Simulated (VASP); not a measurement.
# Dynamics of HgBr2 at finite temperature

Aim: follow HgBr2 in time and read averages from the run. The start is a cell from a database of measured crystal structures.

Program: VASP 6.6.1. Level of theory: PBEsol; plane waves and PAW (Hg, Br). Results are calculated unless marked as measured.

## (1) The structure

Symmetry: Cmc2_1, No. 36, orthorhombic system. Conventional cell: a = 4.628 Å, b = 6.802 Å, c = 12.476 Å, α = 90.00°, β = 90.00°, γ = 90.00°. Hg has 2 Br at 2.44 Å nearest. Nearest to Br lie 1 Hg at 2.44 Å. Nearest to Br lie 1 Hg at 2.44 Å. Farther neighbours and most contacts between anions are not listed.

As a file:

```xyz
6
Lattice="2.3140 -3.4010 0.0000 2.3140 3.4010 0.0000 0.0000 0.0000 12.4760" Properties=species:S:1:pos:R:3 pbc="T T T"
Hg    2.3140   -2.2535    0.0512
Hg    2.3140    2.2535    6.2892
Br    2.3140    0.4333    4.6573
Br    2.3140   -0.4333   10.8953
Br    2.3140    2.7249    1.6793
Br    2.3140   -2.7249    7.9173
```

## (2) Relax the host

First cell and atoms are relaxed at a raised cutoff, so that later runs start from this functional's own cell.

INCAR reads:

```
SYSTEM = HgBr2
PREC = Accurate
ENCUT = 350
EDIFF = 1E-06
NELM = 120
ISMEAR = 0
SIGMA = 0.1
LREAL = .FALSE.
ALGO = Normal
GGA = PS
NBANDS = 32
LORBIT = 11
LWAVE = .FALSE.
LCHARG = .FALSE.
KPAR = 4
IBRION = 2
NSW = 40
ISIF = 3
EDIFFG = -0.02
POTIM = 0.4
```

POSCAR reads:

```
HgBr2
1.0
    2.3140000000     -3.4010000000      0.0000000000
    2.3140000000      3.4010000000      0.0000000000
    0.0000000000      0.0000000000     12.4760000000
Hg Br
2 4
Direct
    0.8313000000      0.1687000000      0.0041000000
    0.1687000000      0.8313000000      0.5041000000
    0.4363000000      0.5637000000      0.3733000000
    0.5637000000      0.4363000000      0.8733000000
    0.0994000000      0.9006000000      0.1346000000
    0.9006000000      0.0994000000      0.6346000000
```

KPOINTS reads:

```
Automatic mesh
0
Gamma
5 5 2
0 0 0
```

Potentials, in the order of the species: Hg and Br (PBE family, release 64).

Run with:

```
$ mpirun -np 4 vasp_std
```

Log:

```text
[banner, memory and clock lines left out]
running    4 mpi-ranks, on    1 nodes
 distrk:  each k-point on    1 cores,    4 groups
 distr:  one band on    1 cores,    1 groups

 POSCAR found type information on POSCAR HgBr
 POSCAR found :  2 types and       6 ions
|                                                                             |
|               ----> ADVICE to this user running VASP <----                  |
|                                                                             |
|     You enforced a specific xc type in the INCAR file but a different       |
|     [... a line on the potential file left out ...]
|     I HOPE YOU KNOW WHAT YOU ARE DOING!                                     |
|                                                                             |

 LDA part: xc-table for (Slater+PW92), standard interpolation
 POSCAR, INCAR and KPOINTS ok, starting setup
 FFT: planning ... GRIDC
 FFT: planning ... GRID_SOFT
 FFT: planning ... GRID
 WAVECAR not read
 entering main loop
       N       E                     dE             d eps       ncg     rms          rms(c)
DAV:   1     0.314843088478E+03    0.31484E+03   -0.18825E+04  1152   0.103E+03
DAV:   2     0.913722651673E+01   -0.30571E+03   -0.29891E+03  1416   0.271E+02
DAV:   3    -0.120724889768E+02   -0.21210E+02   -0.21097E+02  1400   0.713E+01
DAV:   4    -0.122917440614E+02   -0.21926E+00   -0.21910E+00  1264   0.797E+00
DAV:   5    -0.122942951852E+02   -0.25511E-02   -0.25508E-02  1392   0.803E-01    0.132E+01
DAV:   6    -0.111769160681E+02    0.11174E+01   -0.21733E+00  1296   0.176E+01    0.106E+01
DAV:   7    -0.111199313332E+02    0.56985E-01   -0.12190E+00  1280   0.612E+00    0.405E+00
DAV:   8    -0.111053565369E+02    0.14575E-01   -0.26453E-01  1200   0.481E+00    0.828E-01
DAV:   9    -0.111021623506E+02    0.31942E-02   -0.25935E-02  1224   0.172E+00    0.297E-01
DAV:  10    -0.111022163556E+02   -0.54005E-04   -0.24903E-03  1368   0.325E-01    0.115E-01
DAV:  11    -0.111022541091E+02   -0.37753E-04   -0.25661E-04  1336   0.120E-01    0.511E-02
DAV:  12    -0.111022750992E+02   -0.20990E-04   -0.64486E-05  1320   0.467E-02    0.221E-02
DAV:  13    -0.111022726320E+02    0.24672E-05   -0.15625E-05  1280   0.342E-02    0.586E-03
DAV:  14    -0.111022733847E+02   -0.75271E-06   -0.27540E-06  1248   0.876E-03
   1 F= -.11102273E+02 E0= -.11102273E+02  d E =-.111023E+02
 curvature:   0.00 expect dE= 0.000E+00 dE for cont linesearch  0.000E+00
 trial: gam= 0.00000 g(F)=  0.118E-01 g(S)=  0.197E-01 ort = 0.000E+00 (trialstep = 0.100E+01)
 search vector abs. value=  0.316E-01
 bond charge predicted
       N       E                     dE             d eps       ncg     rms          rms(c)
DAV:   1    -0.111948882883E+02   -0.92616E-01   -0.33191E+00  1152   0.121E+01    0.227E+00
DAV:   2    -0.111297543222E+02    0.65134E-01   -0.21278E-01  1168   0.382E+00    0.104E+00
DAV:   3    -0.111187478112E+02    0.11007E-01   -0.18211E-02  1248   0.831E-01    0.843E-01
DAV:   4    -0.111145363986E+02    0.42114E-02   -0.67506E-03  1216   0.436E-01    0.141E-01
DAV:   5    -0.111143702663E+02    0.16613E-03   -0.88138E-04  1256   0.232E-01    0.103E-01
DAV:   6    -0.111143879747E+02   -0.17708E-04   -0.14598E-04  1232   0.742E-02    0.577E-02
DAV:   7    -0.111143795811E+02    0.83936E-05   -0.61992E-05  1208   0.713E-02    0.230E-02
DAV:   8    -0.111143808833E+02   -0.13022E-05   -0.57177E-06  1328   0.121E-02    0.972E-03
DAV:   9    -0.111143811239E+02   -0.24059E-06   -0.37109E-07   656   0.335E-03
   2 F= -.11114381E+02 E0= -.11114381E+02  d E =-.121077E-01
[... from here on, the cycles between the ionic steps are left out ...]
   3 F= -.11114975E+02 E0= -.11114975E+02  d E =-.127017E-01
   4 F= -.11118619E+02 E0= -.11118619E+02  d E =-.364378E-02
   5 F= -.11127765E+02 E0= -.11127765E+02  d E =-.127900E-01
   6 F= -.11137212E+02 E0= -.11137212E+02  d E =-.222368E-01
   7 F= -.11137509E+02 E0= -.11137509E+02  d E =-.225338E-01
   8 F= -.11136233E+02 E0= -.11136233E+02  d E =0.127575E-02
   9 F= -.11138392E+02 E0= -.11138392E+02  d E =-.883233E-03
  10 F= -.11139513E+02 E0= -.11139513E+02  d E =-.112110E-02
  11 F= -.11141046E+02 E0= -.11141046E+02  d E =-.265415E-02
  12 F= -.11140906E+02 E0= -.11140906E+02  d E =-.251374E-02
  13 F= -.11141515E+02 E0= -.11141515E+02  d E =-.312276E-02
  14 F= -.11142135E+02 E0= -.11142135E+02  d E =-.620356E-03
  15 F= -.11142351E+02 E0= -.11142351E+02  d E =-.836356E-03
  16 F= -.11143098E+02 E0= -.11143098E+02  d E =-.746616E-03
 ZBRENT: can't locate minimum, use default step
 trial-energy change:   -0.000747  1 .order   -0.000736   -0.000795   -0.000677
 step:   3.3968(harm=  5.6920)  dis= 0.02119  next Energy=   -11.145016 (dE=-0.266E-02)
 bond charge predicted
       N       E                     dE             d eps       ncg     rms          rms(c)
DAV:   1    -0.111445228168E+02   -0.14250E-02   -0.19852E+00  1152   0.681E+00    0.552E-01
DAV:   2    -0.111462530215E+02   -0.17302E-02   -0.69069E-02  1272   0.122E+00    0.256E-01
DAV:   3    -0.111451441645E+02    0.11089E-02   -0.12889E-03  1304   0.205E-01    0.157E-01
DAV:   4    -0.111446034369E+02    0.54073E-03   -0.66938E-04  1192   0.156E-01    0.450E-02
DAV:   5    -0.111445923568E+02    0.11080E-04   -0.11842E-04  1304   0.622E-02    0.224E-02
DAV:   6    -0.111445935059E+02   -0.11491E-05   -0.24388E-06   984   0.861E-03    0.119E-02
DAV:   7    -0.111445942081E+02   -0.70219E-06   -0.71709E-07   712   0.449E-03
  17 F= -.11144594E+02 E0= -.11144594E+02  d E =-.224295E-02
 curvature: -10.34 expect dE=-0.176E-02 dE for cont linesearch -0.300E-03
 trial: gam= 0.00000 g(F)=  0.324E-04 g(S)=  0.138E-03 ort = 0.357E-03 (trialstep = 0.136E+01)
 search vector abs. value=  0.170E-03
 reached required accuracy - stopping structural energy minimisation
```

Run time: 5.3 min. Hardware: 4 MPI ranks of AMD EPYC 7R43, shared host; peak memory 0.98 GiB.

The logs omit lines about the potential files and the build; timing stands in the text.

Parts of OUTCAR (step 2):

```text
ion  position               nearest neighbor table
   1  0.831  0.169  0.004-   4 2.44   5 2.44   5 3.24   5 3.24   4 3.24   4 3.24
   2  0.169  0.831  0.504-   3 2.44   6 2.44   6 3.24   6 3.24   3 3.24   3 3.24
   3  0.436  0.564  0.373-   2 2.44   2 3.24   2 3.24
   4  0.564  0.436  0.873-   1 2.44   1 3.24   1 3.24
   5  0.099  0.901  0.135-   1 2.44   1 3.24   1 3.24
   6  0.901  0.099  0.635-   2 2.44   2 3.24   2 3.24

  LATTYP: Found a base centered orthorhombic cell.
 ALAT       =     4.6280000000
 B/A-ratio  =     1.4697493518
 C/A-ratio  =     2.6957649092

 Subroutine GETGRP returns: Found  4 space group operations
 (whereof  2 operations were pure point group operations)

The static configuration has the point symmetry C_1h.
 The point group associated with its full space group is C_2v.

 Found     18 irreducible k-points:

   k-points           NKPTS =     18   k-points in BZ     NKDIM =     18   number of bands    NBANDS=     32

   dimension x,y,z NGX =    28 NGY =   28 NGZ =   80
   dimension x,y,z NGXF=    56 NGYF=   56 NGZF=  160

   ENCUT  =  350.0 eV  25.72 Ry    5.07 a.u.   6.27  6.27 19.03*2*pi/ulx,y,z

   NELECT =      52.0000    total number of electrons

 k-points in reciprocal lattice and weights: Automatic mesh
   0.00000000  0.00000000  0.00000000       0.020
   0.20000000  0.00000000  0.00000000       0.080
   0.40000000  0.00000000  0.00000000       0.080
   0.20000000  0.20000000  0.00000000       0.040
   0.40000000  0.20000000  0.00000000       0.080
  -0.40000000  0.20000000  0.00000000       0.080
  -0.20000000  0.20000000  0.00000000       0.040
   0.40000000  0.40000000  0.00000000       0.040
  -0.40000000  0.40000000  0.00000000       0.040
[...]
0.40000000  0.40000000  0.50000000       0.040
  -0.40000000  0.40000000  0.50000000       0.040

 average (electrostatic) potential at core
       1 -42.1133       2 -42.1133       3 -64.8472       4 -64.8472       5 -64.8634
       6 -64.8634

 E-fermi :   0.0051

 k-point     1 :       0.0000    0.0000    0.0000
  band No.  band energies     occupation
    ...
     22      -0.8629      2.00000
     23      -0.8055      2.00000
     24      -0.6994      2.00000
     25      -0.4853      2.00000
     26      -0.4827      2.00000
     27       1.6335      0.00000
     28       2.8239      0.00000
     29       4.3958      0.00000
     30       4.4066      0.00000
     31       6.1525      0.00000
    ...

 k-point     2 :       0.2000    0.0000    0.0000
  band No.  band energies     occupation
    ...
     22      -1.1448      2.00000
     23      -1.0904      2.00000
     24      -0.7710      2.00000
     25      -0.6680      2.00000
     26      -0.4629      2.00000
     27       2.3209      0.00000
     28       2.7999      0.00000
     29       5.1040      0.00000
     30       5.2127      0.00000
     31       5.8927      0.00000
    ...

 k-point     3 :       0.4000    0.0000    0.0000
  band No.  band energies     occupation
    ...
     22      -1.3017      2.00000
     23      -1.0738      2.00000
     24      -0.8255      2.00000
     25      -0.6219      2.00000
     26      -0.4715      2.00000
     27       2.3130      0.00000
     28       2.6511      0.00000
     29       4.8180      0.00000
     30       5.1415      0.00000
     31       6.5493      0.00000
    ...

  Total        0.0865826      0.1144495     -0.0284138      0.0000000      0.0000000      0.0000000
  in kB        0.7353526      0.9720276     -0.2413205      0.0000000      0.0000000      0.0000000
  external PRESSURE =       0.4886866 kB  Pullay stress =       0.0000000 kB

  energy-cutoff  :      350.00
  volume of cell :      188.65
      direct lattice vectors                 reciprocal lattice vectors
     2.220970689 -3.397412473  0.000000000     0.225126789 -0.147170826  0.000000000
     2.220970689  3.397412473  0.000000000     0.225126789  0.147170826  0.000000000
     0.000000000  0.000000000 12.500421077     0.000000000  0.000000000  0.079997305

 POSITION                                       TOTAL-FORCE (eV/Angst)
 -----------------------------------------------------------------------------------
      2.22097     -2.27063      0.05467         0.000000     -0.016137     -0.002869
      2.22097      2.27063      6.30489         0.000000      0.016137     -0.002869
      2.22097      0.35309      4.68545         0.000000     -0.007614      0.005038
      2.22097     -0.35309     10.93566         0.000000      0.007614      0.005038
      2.22097      2.59225      1.66009         0.000000     -0.007935     -0.002169
      2.22097     -2.59225      7.91030         0.000000      0.007935     -0.002169
 -----------------------------------------------------------------------------------
    total drift:                                0.000000      0.000000     -0.000638

  FREE ENERGIE OF THE ION-ELECTRON SYSTEM (eV)
  ---------------------------------------------------
  free  energy   TOTEN  =       -11.1445942081 eV

  energy  without entropy=      -11.1445942081  energy(sigma->0) =      -11.14459421

 reached required accuracy - stopping structural energy minimisation

 total charge
# of ion       s       p       d       tot
------------------------------------------
    1        0.676   0.307   9.413  10.396
    2        0.676   0.307   9.413  10.396
    3        1.614   3.168   0.019   4.801
    4        1.614   3.168   0.019   4.801
    5        1.614   3.166   0.020   4.800
    6        1.614   3.166   0.020   4.800
--------------------------------------------------
tot          7.808  13.282  18.905  39.995

[... 3 further parts left out ...]
```

CONTCAR:

```
HgBr2
   1.00000000000000
     2.2209706888760756   -3.3974124728990032    0.0000000000000000
     2.2209706888760756    3.3974124728990032    0.0000000000000000
     0.0000000000000000    0.0000000000000000   12.5004210766687152
  Hg              Br
     2     4
Direct
     0.8341708962552677    0.1658291037447323    0.0043738440090299
     0.1658291037447323    0.8341708962552677    0.5043738440090300
     0.4480354805976561    0.5519645194023439    0.3748231437083600
     0.5519645194023439    0.4480354805976561    0.8748231437083599
     0.1184960876771368    0.8815039123228633    0.1328030122826107
     0.8815039123228633    0.1184960876771368    0.6328030122826105
```

The gap is read on the k-mesh alone, so it is an upper bound where the band edges lie off the mesh. The PAW data sets were made with PBE, which is usual practice but a small mismatch for other functionals. The run keeps the 4 symmetry operations of its start, so it cannot find a distortion of lower symmetry.

Relaxation path:

| step | energy less that of the first step (eV) | largest force (eV/Å) | pressure (GPa) | volume (Å³) |
| --- | --- | --- | --- | --- |
| 1 | 0.0000 | 0.2837 | 0.59 | 196.37 |
| 2 | -0.0121 | 0.0863 | -0.45 | 199.13 |
| 3 | -0.0127 | 0.0903 | -0.27 | 198.63 |
| 4 | -0.0163 | 0.0869 | -0.25 | 197.73 |
| 5 | -0.0255 | 0.0771 | -0.16 | 195.03 |
| 6 | -0.0349 | 0.0682 | 0.10 | 189.64 |
| 7 | -0.0352 | 0.0703 | 0.18 | 188.27 |
| 8 | -0.0340 | 0.0999 | -0.38 | 189.00 |
| 9 | -0.0361 | 0.0393 | -0.03 | 188.55 |
| 10 | -0.0372 | 0.0373 | -0.01 | 188.39 |
| 11 | -0.0388 | 0.0334 | 0.04 | 188.04 |
| 12 | -0.0386 | 0.0272 | 0.18 | 187.32 |
| 13 | -0.0392 | 0.0304 | 0.11 | 187.70 |
| 14 | -0.0399 | 0.0345 | 0.00 | 188.14 |
| 15 | -0.0401 | 0.0479 | -0.08 | 188.48 |
| 16 | -0.0408 | 0.0367 | -0.05 | 188.53 |
| 17 | -0.0423 | 0.0164 | 0.05 | 188.65 |

| conventional cell, symmetrised | before | after | change |
| --- | --- | --- | --- |
| a (Å) | 4.628 | 4.442 | -4.0 % |
| b (Å) | 6.802 | 6.795 | -0.1 % |
| c (Å) | 12.476 | 12.500 | +0.2 % |
| volume (Å³/atom) | 32.73 | 31.44 | -3.9 % |

The atoms that moved most (Å, as changes of fractional coordinates times the final cell):

| atom | dx | dy | dz | length |
| --- | --- | --- | --- | --- |
| Br5 | 0.000 | -0.130 | -0.022 | 0.132 |
| Br6 | 0.000 | 0.130 | -0.022 | 0.132 |
| Br4 | 0.000 | 0.080 | 0.019 | 0.082 |
| Br3 | 0.000 | -0.080 | 0.019 | 0.082 |
| Hg1 | 0.000 | -0.020 | 0.003 | 0.020 |
| Hg2 | 0.000 | 0.020 | 0.003 | 0.020 |

The relaxed structure:

```xyz
6
Lattice="2.2210 -3.3974 0.0000 2.2210 3.3974 0.0000 0.0000 0.0000 12.5004" Properties=species:S:1:pos:R:3 pbc="T T T"
Hg    2.2210   -2.2706    0.0547
Hg    2.2210    2.2706    6.3049
Br    2.2210    0.3531    4.6854
Br    2.2210   -0.3531   10.9357
Br    2.2210    2.5923    1.6601
Br    2.2210   -2.5923    7.9103
```

A gap read on the k-mesh alone can miss the band edges.

Numbers from this step:

```
electronic cycles                               : 130
electrons                                       : 52
free energy (TOTEN)                             : -11.14 eV
Fermi energy                                    : 0.0051 eV
labelled metallic, from the levels on this mesh : no
gap on the k-mesh                               : 2.068 eV
least direct gap on the k-mesh                  : 2.116 eV
```

The run ended after 17 ionic steps, 0.042 eV below its first step, once forces and stress met EDIFFG = -0.02.

(Continued in part 2 of 3.)

[Lines on the potential files, build, host, timing and source positions are cut from VASP's logs without a mark.]

[Logs are printed without paths, hosts, clocks, repeated set-up lines and the standing remarks that a program may print on its own settings, such as how far it seeks lower states.]

[Hosts, paths, dates, database ids (printed as entryN), source tags and the programs' standing remarks are cut or masked in the printed files.]

[Runs that stopped without an error message from VASP are left out.]
